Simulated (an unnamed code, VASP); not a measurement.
# MoS2 in two plane-wave programs, part 2 of 2

One calculation is typed for both programs; each brings its own data sets. How far apart do they land? The cell is taken from a series of runs on this material, whose earlier steps may have relaxed, scaled, displaced or heated it; both programs get it as it stands.

VASP 6.6.1 and the unnamed code.

So far: Starting point; the unnamed code: single point, HSE06.

## 3. VASP: single point, HSE06

Level of this step: HSE06, no spin polarisation; plane waves and PAW (Mo_sv, S) (VASP).

The same cell, functional and mesh now go to VASP, with its own data sets.

Lines of VASP's logs that name or quote its potential files are left out.

The run reads the wave functions of an earlier VASP run, which isn't shown here.

Contents of INCAR:

```
SYSTEM = MoS2
PREC = Accurate
ENCUT = 400
EDIFF = 1E-06
NELM = 100
ISMEAR = 0
SIGMA = 0.01
LREAL = .FALSE.
ALGO = Normal
LHFCALC = .TRUE.
AEXX = 0.25
GGA = PE
HFSCREEN = 0.208
LASPH = .TRUE.
NBANDS = 48
PRECFOCK = Fast
LORBIT = 11
LWAVE = .FALSE.
LCHARG = .FALSE.
ISIF = 2
```

Contents of POSCAR:

```
MoS2
1.0
    3.1999355961      0.0000000000      0.0000000000
   -1.5999677980      2.7712255167      0.0000000000
    0.0000000000      0.0000000000     28.3873198000
Mo S
3 6
Direct
    0.6666666667      0.3333333333      0.0000000000
    0.3333333333      0.6666666667      0.7896892233
    0.3333333333      0.6666666667      0.2103107767
    0.3333333333      0.6666666667      0.0538184033
    0.6666666667      0.3333333333      0.8435222009
    0.6666666667      0.3333333333      0.2640358208
    0.3333333333      0.6666666667      0.9461815967
    0.6666666667      0.3333333333      0.7359641792
    0.6666666667      0.3333333333      0.1564777991
```

Contents of KPOINTS:

```
Automatic mesh
0
Gamma
6 6 1
0 0 0
```

Potentials, in the order of the species: Mo_sv and S (PBE family, release 64).

Launch:

```bash
$ export OMP_NUM_THREADS=4
$ mpirun -np 1 vasp_std
```

Numbers of over 12 decimals in the logs are rounded to 6 here.

Log:

```text
[banner, memory and clock lines left out]
running    1 mpi-ranks, on    1 nodes
 distrk:  each k-point on    1 cores,    1 groups
 distr:  one band on    1 cores,    1 groups
 Offloading initialized ...    1 GPUs detected
 POSCAR found type information on POSCAR MoS
 POSCAR found :  2 types and       9 ions
 LDA part: xc-table for (Slater+PW92), standard interpolation
 found WAVECAR, reading the header
 POSCAR, INCAR and KPOINTS ok, starting setup
 FFT: planning ... GRIDC
 FFT: planning ... GRID_SOFT
 FFT: planning ... GRID
 reading WAVECAR
 the WAVECAR file was read successfully
 initial charge from wavefunction
 entering main loop
       N       E                     dE             d eps       ncg     rms          rms(c)
DAV:   1    -0.783955340908E+02   -0.78396E+02   -0.17799E+00   688   0.668E+00    0.450E+00
DAV:   2    -0.783331321119E+02    0.62402E-01   -0.24776E-01   696   0.322E+00    0.254E+00
DAV:   3    -0.783421797552E+02   -0.90476E-02   -0.46246E-02   744   0.980E-01    0.117E+00
DAV:   4    -0.783370132512E+02    0.51665E-02   -0.97874E-03   712   0.549E-01    0.568E-01
DAV:   5    -0.783376625684E+02   -0.64932E-03   -0.43147E-03   776   0.223E-01    0.318E-01
DAV:   6    -0.783374109072E+02    0.25166E-03   -0.71974E-04   744   0.166E-01    0.194E-01
DAV:   7    -0.783374535436E+02   -0.42636E-04   -0.15933E-04   800   0.488E-02    0.973E-02
DAV:   8    -0.783374493882E+02    0.41555E-05   -0.42598E-05   736   0.408E-02    0.462E-02
DAV:   9    -0.783374611761E+02   -0.11788E-04   -0.11574E-05   744   0.130E-02    0.257E-02
DAV:  10    -0.783374656925E+02   -0.45164E-05   -0.26284E-06   568   0.966E-03    0.166E-02
DAV:  11    -0.783374707765E+02   -0.50839E-05   -0.82375E-07   488   0.470E-03    0.918E-03
DAV:  12    -0.783374746165E+02   -0.38400E-05   -0.33335E-07   464   0.358E-03    0.510E-03
DAV:  13    -0.783374776083E+02   -0.29919E-05   -0.21064E-07   472   0.243E-03    0.319E-03
DAV:  14    -0.783374803516E+02   -0.27432E-05   -0.15534E-07   448   0.188E-03    0.232E-03
DAV:  15    -0.783374822316E+02   -0.18800E-05   -0.12848E-07   448   0.166E-03    0.186E-03
DAV:  16    -0.783374837336E+02   -0.15021E-05   -0.99299E-08   432   0.152E-03    0.160E-03
DAV:  17    -0.783374853777E+02   -0.16440E-05   -0.10134E-07   448   0.141E-03    0.145E-03
DAV:  18    -0.783374866216E+02   -0.12439E-05   -0.80743E-08   432   0.131E-03    0.135E-03
DAV:  19    -0.783374874633E+02   -0.84172E-06   -0.71508E-08   440   0.124E-03
   1 F= -.78337487E+02 E0= -.78337487E+02  d E =-.529914E-88
```

Hardware: 1 × NVIDIA H100 80GB HBM3 (shared with other runs) with 1 MPI rank × 4 threads of AMD EPYC 7R13 (Zen 3), shared host.

Parts of OUTCAR (step 3):

```text
ion  position               nearest neighbor table
   1  0.667  0.333  0.000-   4 2.40   7 2.40   4 2.40   7 2.40   4 2.40   7 2.40
   2  0.333  0.667  0.790-   8 2.40   8 2.40   8 2.40   5 2.40   5 2.40   5 2.40
   3  0.333  0.667  0.210-   6 2.40   6 2.40   6 2.40   9 2.40   9 2.40   9 2.40
   4  0.333  0.667  0.054-   1 2.40   1 2.40   1 2.40
   5  0.667  0.333  0.844-   2 2.40   2 2.40   2 2.40
   6  0.667  0.333  0.264-   3 2.40   3 2.40   3 2.40
   7  0.333  0.667  0.946-   1 2.40   1 2.40   1 2.40
   8  0.667  0.333  0.736-   2 2.40   2 2.40   2 2.40
   9  0.667  0.333  0.156-   3 2.40   3 2.40   3 2.40

  LATTYP: Found a hexagonal cell.
 ALAT       =     3.1999355961
 C/A-ratio  =     8.8712159815

 Subroutine GETGRP returns: Found 12 space group operations
 (whereof 12 operations were pure point group operations)

The static configuration has the point symmetry D_3h.

 Found      7 irreducible k-points:

   k-points           NKPTS =      7   k-points in BZ     NKDIM =     36   number of bands    NBANDS=     48

   dimension x,y,z NGX =    24 NGY =   24 NGZ =  192
   dimension x,y,z NGXF=    48 NGYF=   48 NGZF=  384

   ENCUT  =  400.0 eV  29.40 Ry    5.42 a.u.   5.22  5.22 46.29*2*pi/ulx,y,z

   NELECT =      78.0000    total number of electrons

 k-points in reciprocal lattice and weights: Automatic mesh
   0.00000000  0.00000000  0.00000000       0.028
   0.16666667  0.00000000  0.00000000       0.167
   0.33333333  0.00000000  0.00000000       0.167
   0.50000000  0.00000000  0.00000000       0.083
   0.16666667  0.16666667  0.00000000       0.167
   0.33333333  0.16666667  0.00000000       0.333
   0.33333333  0.33333333  0.00000000       0.056

  exchange ACFDT corr.  =         0.00000000  see jH, gK, PRB 81, 115126

 average (electrostatic) potential at core
       1 -74.2329       2 -74.2331       3 -74.2331       4 -85.5967       5 -85.5942
       6 -85.5752       7 -85.5967       8 -85.5752       9 -85.5942

 E-fermi :   2.7777

 k-point     1 :       0.0000    0.0000    0.0000
  band No.  band energies     occupation
    ...
     35      -0.0524      2.00000
     36       0.8035      2.00000
     37       1.6659      2.00000
     38       2.2942      2.00000
     39       2.6383      2.00000
     40       5.2320      0.00000
     41       5.2320      0.00000
     42       5.2511      0.00000
     43       5.2511      0.00000
     44       5.2682      0.00000
    ...

 k-point     2 :       0.1667    0.0000    0.0000
  band No.  band energies     occupation
    ...
     35       0.4996      2.00000
     36       0.9679      2.00000
     37       1.4311      2.00000
     38       1.6521      2.00000
     39       1.7210      2.00000
     40       4.7726      0.00000
     41       4.9079      0.00000
     42       5.0147      0.00000
     43       5.0570      0.00000
     44       5.0733      0.00000
    ...

 k-point     3 :       0.3333    0.0000    0.0000
  band No.  band energies     occupation
    ...
     35       0.0255      2.00000
     36       0.1859      2.00000
     37       0.5924      2.00000
     38       0.7267      2.00000
     39       0.8096      2.00000
     40       4.5459      0.00000
     41       4.6298      0.00000
     42       4.6418      0.00000
     43       4.7079      0.00000
     44       4.8845      0.00000
    ...

  Total       -4.5069520     -4.5069520      2.0232143     -0.0000000      0.0000000     -0.0000000
  in kB      -28.6850770    -28.6850770     12.8770085     -0.0000000      0.0000000     -0.0000000
  external PRESSURE =     -14.8310485 kB  Pullay stress =       0.0000000 kB

  energy-cutoff  :      400.00
  volume of cell :      251.73
      direct lattice vectors                 reciprocal lattice vectors
     3.199935596  0.000000000  0.000000000     0.312506290  0.180425590 -0.000000000
    -1.599967798  2.771225517  0.000000000     0.000000000  0.360851181  0.000000000
     0.000000000  0.000000000 28.387319800     0.000000000 -0.000000000  0.035226996

 POSITION                                       TOTAL-FORCE (eV/Angst)
 -----------------------------------------------------------------------------------
      1.59997      0.92374      0.00000         0.000000     -0.000000     -0.000000
     -0.00000      1.84748     22.41716        -0.000000     -0.000000     -0.004885
     -0.00000      1.84748      5.97016        -0.000000     -0.000000      0.004885
     -0.00000      1.84748      1.52776        -0.000000      0.000000     -0.114099
      1.59997      0.92374     23.94533         0.000000     -0.000000     -0.114167
      1.59997      0.92374      7.49527         0.000000     -0.000000      0.110943
     -0.00000      1.84748     26.85956        -0.000000      0.000000      0.114099
      1.59997      0.92374     20.89205         0.000000     -0.000000     -0.110943
      1.59997      0.92374      4.44199         0.000000     -0.000000      0.114167
 -----------------------------------------------------------------------------------
    total drift:                               -0.000000      0.000000      0.000005

  FREE ENERGIE OF THE ION-ELECTRON SYSTEM (eV)
  ---------------------------------------------------
  free  energy   TOTEN  =       -78.3374874633 eV

  energy  without entropy=      -78.3374874633  energy(sigma->0) =      -78.33748746

 total charge
# of ion       s       p       d       tot
------------------------------------------
    1        2.294   6.232   3.898  12.425
    2        2.295   6.233   3.898  12.426
    3        2.295   6.233   3.898  12.426
    4        1.359   2.354   0.000   3.713
    5        1.359   2.354   0.000   3.713
    6        1.357   2.356   0.000   3.713
    7        1.359   2.354   0.000   3.713
    8        1.357   2.356   0.000   3.713
    9        1.359   2.354   0.000   3.713
--------------------------------------------------
tot         15.033  32.825  11.694  59.553

[... 3 further parts left out ...]
```

This run has no spin polarisation, so a moment on Mo, if there is one, isn't seen.

## 4. Comparison

Known differences besides the potentials themselves: exact exchange at q = 0 is treated differently, which shows on coarse meshes; VASP keeps PBE cores, the unnamed code makes them for the functional; fixed occupations in the unnamed code, narrow Gaussian smearing in VASP; the cutoff is 420 eV in the unnamed code and 400 eV in VASP; VASP takes a coarser grid for exact exchange (PRECFOCK = Fast). Total energies have different zeros and are not compared.

The two programs side by side:

```csv
quantity,unnamed code,VASP,difference
gap on the k mesh (eV),1.108,1.131,-0.023
```

A gap on the mesh is an upper bound, since the band edges may lie between its points.

## 5. Outcome

* difference in gap on the k mesh (single point, HSE06): -0.023 eV

In words: The difference in gap on the k mesh is -0.023 eV (single point, HSE06), within the 0.08 eV picked in this series as the mark of a large difference. How closely two codes agree says nothing of how well the functional describes the real material.

[Lines on the potential files, build, host, timing and source positions are cut from VASP's logs without a mark.]

[Logs are printed without paths, hosts, clocks, repeated set-up lines and the standing remarks that a program may print on its own settings, such as how far it seeks lower states.]

[Hosts, paths, dates, database ids (printed as entryN), source tags and the programs' standing remarks are cut or masked in the printed files.]

[VASP runs that did not converge can be left out without a line of their own.]
